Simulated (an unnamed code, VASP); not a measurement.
# Zn3P2O8 (C2/c): VASP beside the unnamed code, part 3 of 3

Aim: how closely do two programs agree when they are given the same cell, functional and k mesh? Of the first pair: The structure shown is the start of the unnamed-code relaxation below; VASP solves that cell, so the two are compared at the walk's first step.

VASP 6.6.1 and the unnamed code.

So far. Step 3 (VASP: single point, r2SCAN, start cell, pair 1): The run ends at a pressure of 0.08 GPa, with forces up to 0.024 eV/Å.

## 6. VASP: single point, r2SCAN, relaxed cell, pair 2

Level of this step: r2SCAN; plane waves and PAW (Zn, P, O) (VASP).

The same cell, functional, mesh and smearing now go to VASP, with its own data sets.

Input file INCAR:

```
SYSTEM = Zn3P2O8
PREC = Accurate
ENCUT = 660
EDIFF = 1E-06
NELM = 120
ISMEAR = -1
SIGMA = 0.01
LREAL = .FALSE.
ALGO = Normal
METAGGA = R2SCAN
LASPH = .TRUE.
NBANDS = 112
LORBIT = 11
LWAVE = .FALSE.
LCHARG = .FALSE.
ISIF = 2
GGA_COMPAT = .FALSE.
EFERMI = MIDGAP
LMIXTAU = .TRUE.
KPAR = 4
```

Input file POSCAR:

```
Zn3P2O8
1.0
    4.0965685730     -2.8209021526     -0.0033238029
    4.0965685730      2.8209021526     -0.0033238029
   -3.8702076332      0.0000000000     14.4718119722
Zn P O
6 4 16
Direct
    0.1770600331      0.2870545166      0.9319577422
    0.2530118874      0.7469881126      0.7500000000
    0.2870545166      0.1770600331      0.4319577422
    0.7129454834      0.8229399669      0.5680422578
    0.7469881126      0.2530118874      0.2500000000
    0.8229399669      0.7129454834      0.0680422578
    0.0891148465      0.2300133213      0.6285963133
    0.9108851535      0.7699866787      0.3714036867
    0.7699866787      0.9108851535      0.8714036867
    0.2300133213      0.0891148465      0.1285963133
    0.9628127503      0.0225311948      0.1459563956
    0.3711234047      0.2114139112      0.2208799174
    0.4258765489      0.8124791596      0.0784714118
    0.0225311948      0.9628127503      0.6459563956
    0.0371872497      0.9774688052      0.8540436044
    0.2114139112      0.3711234047      0.7208799174
    0.9774688052      0.0371872497      0.3540436044
    0.5741234511      0.1875208404      0.9215285882
    0.7885860888      0.6288765953      0.2791200826
    0.3229264944      0.1102131658      0.5624762928
    0.1875208404      0.5741234511      0.4215285882
    0.6770735056      0.8897868342      0.4375237072
    0.1102131658      0.3229264944      0.0624762928
    0.8124791596      0.4258765489      0.5784714118
    0.8897868342      0.6770735056      0.9375237072
    0.6288765953      0.7885860888      0.7791200826
```

Input file KPOINTS:

```
Automatic mesh
0
Gamma
6 6 2
0 0 0
```

The projector-augmented-wave data sets are Zn, P and O (PBE family, release 64).

Run with:

```bash
$ mpirun -np 4 vasp_std
```

What it wrote:

```text
[banner, memory and clock lines left out]
running    4 mpi-ranks, on    1 nodes
[...]
[... a notice as in an earlier step ...]

 [... a notice as in an earlier step ...]

 LDA part: xc-table for (None), standard interpolation
 POSCAR, INCAR and KPOINTS ok, starting setup
[...]
entering main loop
       N       E                     dE             d eps       ncg     rms          rms(c)
DAV:   1     0.284580649701E+04    0.28458E+04   -0.10039E+05  5832   0.242E+03
DAV:   2     0.310056738433E+03   -0.25357E+04   -0.24145E+04  6192   0.658E+02
DAV:   3    -0.264456696805E+03   -0.57451E+03   -0.55937E+03  6328   0.278E+02
DAV:   4    -0.309855626702E+03   -0.45399E+02   -0.45070E+02  6840   0.874E+01
[...]
DAV:  32    -0.240976172678E+03   -0.61710E-05   -0.41058E-06  4912   0.109E-02    0.355E-03
DAV:  33    -0.240976173773E+03   -0.10947E-05   -0.32100E-07  3992   0.513E-03    0.247E-03
DAV:  34    -0.240976174498E+03   -0.72544E-06   -0.31709E-07  3728   0.306E-03
   1 F= -.24097617E+03 E0= -.24097617E+03  d E =0.000000E+00
```

From OUTCAR (step 6):

```text
  Total       -0.9398356     -0.8959378     -1.5514268      0.0000000      0.0000000      0.0319275
  in kB       -4.5029337     -4.2926111     -7.4331852      0.0000000      0.0000000      0.1529708
  external PRESSURE =      -5.4095766 kB  Pullay stress =       0.0000000 kB

 POSITION                                       TOTAL-FORCE (eV/Angst)
 -----------------------------------------------------------------------------------
     -1.70559      0.31028     13.48557        -0.014631      0.013774     -0.007631
      1.19391      1.39346     10.85054         0.000000      0.027241      0.000000
      0.22951     -0.31028      6.24967        -0.014631     -0.013774     -0.007631
      4.09342      0.31028      8.21550         0.014631      0.013774      0.007631
      3.12902     -1.39346      3.61463         0.000000     -0.027241      0.000000
      6.02852     -0.31028      0.97959         0.014631     -0.013774      0.007631
     -1.12547      0.39746      9.09587        -0.016275     -0.009619      0.005763
      5.44840     -0.39746      5.36930         0.016275      0.009619     -0.005763
      3.51329      0.39746     12.60520         0.016275     -0.009619     -0.005763
      0.80964     -0.39746      1.85996        -0.016275      0.009619      0.005763
      3.47165     -2.65244      2.10898         0.161997     -0.061722     -0.026156
      1.53155     -0.45052      3.19460        -0.120112      0.024347     -0.152941
      4.76931      1.09057      1.13151        -0.020069      0.184223      0.079956
      1.53654      2.65244      9.34488         0.161997      0.061722     -0.026156
[...]
-----------------------------------------------------------------------------------
    total drift:                                0.000000      0.000000      0.000000

  FREE ENERGIE OF THE ION-ELECTRON SYSTEM (eV)
  ---------------------------------------------------
  free  energy   TOTEN  =      -240.9761744981 eV

  energy  without entropy=     -240.9761744981  energy(sigma->0) =     -240.97617450

[... 1 part as in an earlier step ...]

[... 2 further parts left out ...]
[key lines of the parts left out:]
E-fermi :   2.2079
```

The run ends at a pressure of -0.54 GPa, with forces up to 0.20 eV/Å.

## 7. Differences

What differs besides the data sets and the points named for the pairs above, as far as they apply: the cutoff is 500 eV in the unnamed code and 660 eV in VASP; the unnamed code's pressure holds a Pulay correction, VASP's none. Total energies have different zeros and are not compared.

The two programs side by side:

```csv
quantity,unnamed code,VASP,difference
pressure (GPa),-0.02,-0.54,+0.52
gap on the k mesh (eV),4.205,4.213,-0.008
```

Forces on 7 of the 26 atoms, those with the largest forces and the largest differences (eV/Å; atoms numbered as in POSCAR):

```
atom        unnamed x, y, z           VASP x, y, z
 O13   0.000, 0.006, -0.001   -0.020, 0.184, 0.080
 O18   0.000, -0.006, 0.001  0.020, -0.184, -0.080
 O20   -0.001, 0.004, 0.009   -0.088, 0.128, 0.120
 O21    0.000, 0.006, 0.001   0.020, 0.184, -0.080
 O23  -0.001, -0.004, 0.009  -0.088, -0.128, 0.120
 O24  0.000, -0.006, -0.001  -0.020, -0.184, 0.080
 O25   0.001, 0.004, -0.009   0.088, 0.128, -0.120
```

The forces differ by 84 meV/Å r.m.s., where the r.m.s. force is 0.004 eV/Å in the unnamed code and 0.088 eV/Å in VASP: the atoms lie near their places of rest in the unnamed code, so a percentage would say little (all taken over all components). A gap on the mesh is an upper bound, since the band edges may lie between its points.

## 8. Summary of results

| Quantity | Value |
| --- | --- |
| r.m.s. force difference (single point, r2SCAN, start cell, pair 1) | 80 meV/Å |
| r.m.s. force difference (single point, r2SCAN, relaxed cell, pair 2) | 84 meV/Å |
| difference in pressure (single point, r2SCAN, relaxed cell, pair 2) | 0.52 GPa |

The r.m.s. force difference is 84 meV/Å (single point, r2SCAN, relaxed cell, pair 2), beyond the 12 meV/Å picked in this series as the mark of a large difference. What causes the difference of the single point, r2SCAN, start cell, pair 1 pair stays open here. What causes the difference of the single point, r2SCAN, relaxed cell, pair 2 pair stays open here. How closely two codes agree says nothing of how well the functional describes the real material.

[Lines on the potential files, build, host, timing and source positions are cut from VASP's logs without a mark.]

[Logs are printed without paths, hosts, clocks, repeated set-up lines and the standing remarks that a program may print on its own settings, such as how far it seeks lower states.]

[Hosts, paths, dates, database ids (printed as entryN), source tags and the programs' standing remarks are cut or masked in the printed files.]

[VASP runs that did not converge can be left out without a line of their own.]
